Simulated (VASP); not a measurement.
# ScSi2 (P6/mmm) in VASP: further runs, part 2 of 3

VASP 6.6.1. The steps go on from the part before.

### Step 4. Single point, PBE

This run uses another cell than the first one, of 11.73 Å³/atom.

INCAR reads:

```
SYSTEM = ScSi2
PREC = Accurate
ENCUT = 520
EDIFF = 1E-6
ISMEAR = 0
SIGMA = 0.1
LREAL = .False.
LASPH = .True.
NELM = 60
ALGO = Normal
ISIF = 2
LWAVE = .False.
LCHARG = .False.
GGA = PE
NBANDS = 16
```

KPOINTS reads:

```
regular mesh
0
Gamma
  15 15 14
  0 0 0
```

POSCAR reads:

```
ScSi2
1.0
    3.9824143087      0.0000000000      0.0000000000
   -1.9912071543      3.4488719597      0.0000000000
    0.0000000000      0.0000000000      2.5612908071
Sc Si
1 2
Direct
    0.0000000000      0.0000000000      0.0000000000
    0.3333333333      0.6666666667      0.5000000000
    0.6666666667      0.3333333333      0.5000000000
```

Potentials or basis: VASP PAW PBE potentials, release 64 (Sc_sv, Si).

On the command line:

```
> cat potpaw_PBE.64/Sc_sv/POTCAR potpaw_PBE.64/Si/POTCAR > POTCAR
> mpirun -np 1 vasp_std > vasp.out
```

OUTCAR:

```text
SYSTEM = ScSi2
   PREC = Accurate
   ENCUT = 520
   EDIFF = 1E-6
   ISMEAR = 0
   LREAL = .False.
   LASPH = .True.
   NELM = 60
   ISIF = 2
   GGA = PE

 ion  position               nearest neighbor table
   1  0.000  0.000  0.000-   2 2.63   3 2.63   2 2.63   3 2.63   2 2.63   2 2.63   3 2.63   3 2.63
                             3 2.63   3 2.63   2 2.63   2 2.63
   2  0.333  0.667  0.500-   3 2.30   3 2.30   3 2.30   1 2.63   1 2.63   1 2.63   1 2.63   1 2.63
                             1 2.63
   3  0.667  0.333  0.500-   2 2.30   2 2.30   2 2.30   1 2.63   1 2.63   1 2.63   1 2.63   1 2.63
                             1 2.63

  LATTYP: Found a hexagonal cell.
 ALAT       =     3.9824143087
 C/A-ratio  =     0.6431502623

  Lattice vectors:

 A1 = (   3.9824143087,   0.0000000000,   0.0000000000)
 A2 = (  -1.9912071543,   3.4488719597,   0.0000000000)
 A3 = (   0.0000000000,   0.0000000000,   2.5612908071)

Analysis of symmetry for initial positions (statically):
=====================================================================
 Subroutine PRICEL returns:
 Original cell was already a primitive cell.

 Routine SETGRP: Setting up the symmetry group for a
 hexagonal supercell.

[... 173 lines left out ...]
 fundamental gap:      0.0073228851
 Fermi energy:        12.0832292547

 k-point     1 :       0.0000    0.0000    0.0000
  band No.  band energies     occupation
      1     -36.4474      2.00000
      2     -15.2806      2.00000
      3     -15.2806      2.00000
      4     -14.3444      2.00000
      5      -2.5499      2.00000
      6       5.9491      2.00000
[... 433 lines left out ...]
      3     -15.3451      2.00000
      4     -14.3397      2.00000
      5       0.3539      2.00000
      6       1.0007      2.00000
[... 8 lines left out ...]
     15      17.5262      0.00000
     16      21.4888      0.00000

 [... further k-points ...]

------------------------ aborting loop because EDIFF is reached ----------------------------------------

  FORCE on cell =-STRESS in cart. coord.  units (eV):
  Direction    XX          YY          ZZ          XY          YZ          ZX
  --------------------------------------------------------------------------------------
  -------------------------------------------------------------------------------------
  Total       13.2936115     13.2936115     13.3001015      0.0000000      0.0000000      0.0000000
  in kB      605.4400727    605.4400727    605.7356510      0.0000000      0.0000000      0.0000000
  external PRESSURE =     605.5385988 kB  Pullay stress =       0.0000000 kB

 VOLUME and BASIS-vectors are now :
 -----------------------------------------------------------------------------
  energy-cutoff  :      520.00
  volume of cell :       35.18
      direct lattice vectors                 reciprocal lattice vectors
     3.982414309  0.000000000  0.000000000     0.251103959  0.144974938  0.000000000
    -1.991207154  3.448871960  0.000000000     0.000000000  0.289949877  0.000000000
     0.000000000  0.000000000  2.561290807     0.000000000  0.000000000  0.390428138

 POSITION                                       TOTAL-FORCE (eV/Angst)
 -----------------------------------------------------------------------------------
      0.00000      0.00000      0.00000         0.000000      0.000000      0.000000
     -0.00000      2.29925      1.28065        -0.000000      0.000000     -0.000000
      1.99121      1.14962      1.28065         0.000000     -0.000000      0.000000
 -----------------------------------------------------------------------------------
    total drift:                                0.000000     -0.000000      0.000000

  FREE ENERGIE OF THE ION-ELECTRON SYSTEM (eV)
  ---------------------------------------------------
  free  energy   TOTEN  =       -16.0232156130 eV

  energy  without entropy=      -16.0142555468  energy(sigma->0) =      -16.01873558
```

OSZICAR:

```text
N       E                     dE             d eps       ncg     rms          rms(c)
DAV:   1     0.118875823531E+03    0.11888E+03   -0.83044E+03  7024   0.117E+03
DAV:   2    -0.119025606160E+02   -0.13078E+03   -0.12753E+03  7040   0.336E+02
DAV:   3    -0.168665770673E+02   -0.49640E+01   -0.47759E+01 10768   0.632E+01
DAV:   4    -0.169398664222E+02   -0.73289E-01   -0.73232E-01  8272   0.743E+00
DAV:   5    -0.169413872428E+02   -0.15208E-02   -0.15208E-02 10472   0.101E+00    0.172E+01
DAV:   6    -0.161058524397E+02    0.83553E+00   -0.33086E+00 11192   0.226E+01    0.796E+00
DAV:   7    -0.160436491561E+02    0.62203E-01   -0.14039E-01 10560   0.361E+00    0.435E+00
DAV:   8    -0.160238766120E+02    0.19773E-01   -0.36617E-02 11144   0.202E+00    0.366E-01
DAV:   9    -0.160233054269E+02    0.57119E-03   -0.35369E-03 11128   0.766E-01    0.245E-01
DAV:  10    -0.160232363929E+02    0.69034E-04   -0.54174E-04 11320   0.277E-01    0.936E-02
DAV:  11    -0.160232164823E+02    0.19911E-04   -0.67325E-05 11248   0.949E-02    0.203E-02
DAV:  12    -0.160232156130E+02    0.86924E-06   -0.16607E-06  6888   0.170E-02
   1 F= -.16023216E+02 E0= -.16018736E+02  d E =-.896007E-02
```

stdout:

```text
POSCAR found type information on POSCAR ScSi
 POSCAR found :  2 types and       3 ions
 scaLAPACK will be used
 LDA part: xc-table for (Slater+PW92), standard interpolation
 POSCAR, INCAR and KPOINTS ok, starting setup
 FFT: planning ... GRIDC
 FFT: planning ... GRID_SOFT
 FFT: planning ... GRID
 WAVECAR not read
 entering main loop
```

Wall time 49 s (1 thread of Intel Xeon 6975P-C (Granite Rapids), shared host); peak memory 0.24 GiB.

What came out:

```yaml
Free_energy: -16.0232 eV
Pressure: 60.6 GPa
Band_gap_on_the_k_mesh: zero (an odd number of electrons rules out a gap without spin polarisation)
```

Levels at points of the mesh, in eV from the Fermi level:
```
           k point  band 7  band 8  band 9  band 10  band 11  band 12
(0.00, 0.00, 0.00)   -6.13   -3.97   -1.42    -0.08    -0.08     4.34
(0.00, 0.00, 0.50)   -2.87   -2.87   -1.81    -1.81    -0.64    -0.64
```

Caveat: the cell stands under pressure.

### Step 5. Relaxation of cell and atoms, PBE, target pressure -3 GPa, at which the enthalpy is minimised

This run uses another cell than the first one, of 17.46 Å³/atom.

INCAR reads:

```
PREC = Accurate ; ENCUT = 600
EDIFF = 1E-7 ; ISMEAR = 0
SIGMA = 0.1 ; LREAL = False
LASPH = True ; NELM = 100
ALGO = Normal ; ISIF = 3
LWAVE = False ; LCHARG = False
GGA = PE ; IBRION = 2
NSW = 70 ; EDIFFG = -0.008
PSTRESS = -30.0
```

KPOINTS reads:

```
Automatic mesh
0
Gamma
  12 12 12
```

POSCAR reads:

```
ScSi2
1.0
    4.0746554522      0.0000000000      0.0000000000
   -2.0373277261      3.5287551333      0.0000000000
    0.0000000000      0.0000000000      3.6434453067
Sc Si
1 2
Direct
    0.0000000000      0.0000000000      0.0000000000
    0.3333333333      0.6666666667      0.5000000000
    0.6666666667      0.3333333333      0.5000000000
```

On the command line:

```
> cat potpaw_PBE.64/Sc_sv/POTCAR potpaw_PBE.64/Si/POTCAR > POTCAR
> mpirun -np 1 vasp_std > vasp.out
```

Run time: 2.5 min. Hardware: 1 thread of Intel Xeon 6975P-C (Granite Rapids), shared host; peak memory 0.28 GiB.

The run converged. Its results:

* Free energy: -18.2054 eV
* Relaxed volume: 17.62 Å³/atom
* Relaxed cell: a = 4.072 Å, b = 4.072 Å, c = 3.681 Å, α = 90.00°, β = 90.00°, γ = 120.00°
* Space group after relaxing (to 0.1 Å): P6/mmm (No. 191)
* Energy change on relaxing (the run minimises the enthalpy): +2.4 meV/atom
* Ionic steps: 5
* Pressure after relaxing: -3.0 GPa
* Band gap on the k mesh: zero (an odd number of electrons rules out a gap without spin polarisation)

Step by step:
```csv
step,energy change (eV),largest force (eV/Å),pressure (GPa),volume (Å³)
1,0.0000,0.0000,-2.45,52.39
2,0.0071,0.0000,-3.07,52.84
3,0.0089,0.0000,-3.20,52.94
4,0.0075,0.0000,-3.04,52.88
5,0.0072,0.0000,-3.00,52.87
```

Final structure:
```yaml
crystal:
  lattice:
    - [4.07230, 0.00000, 0.00000]
    - [-2.03615, 3.52672, 0.00000]
    - [0.00000, 0.00000, 3.68103]
  atoms:
    - { symbol: Sc, position: [0.00000, 0.00000, 0.00000] }
    - { symbol: Si, position: [0.33333, 0.66667, 0.50000] }
    - { symbol: Si, position: [0.66667, 0.33333, 0.50000] }
```

Levels at points of the mesh, in eV from the Fermi level:
```
           k point  band 5  band 6  band 7  band 8  band 9  band 10  band 11  band 12  band 13
(0.00, 0.00, 0.00)  -12.32   -3.49   -3.49   -1.64   -1.30    -1.04     0.69     0.69     1.62
(0.50, 0.00, 0.00)  -10.08   -8.88   -4.18   -2.64   -1.60     1.17     1.60     1.65     1.86
(0.00, 0.00, 0.50)  -11.21   -6.32   -2.35   -2.35   -1.24    -1.24     0.14     0.27     0.27
(0.50, 0.00, 0.50)   -9.63   -7.74   -4.36   -3.94   -3.38    -0.47     2.00     2.23     2.80
```

Caveat: the cell is relaxed towards a set pressure, so the run minimises the enthalpy, not the energy.

(Part 2 of 3 ends here.)
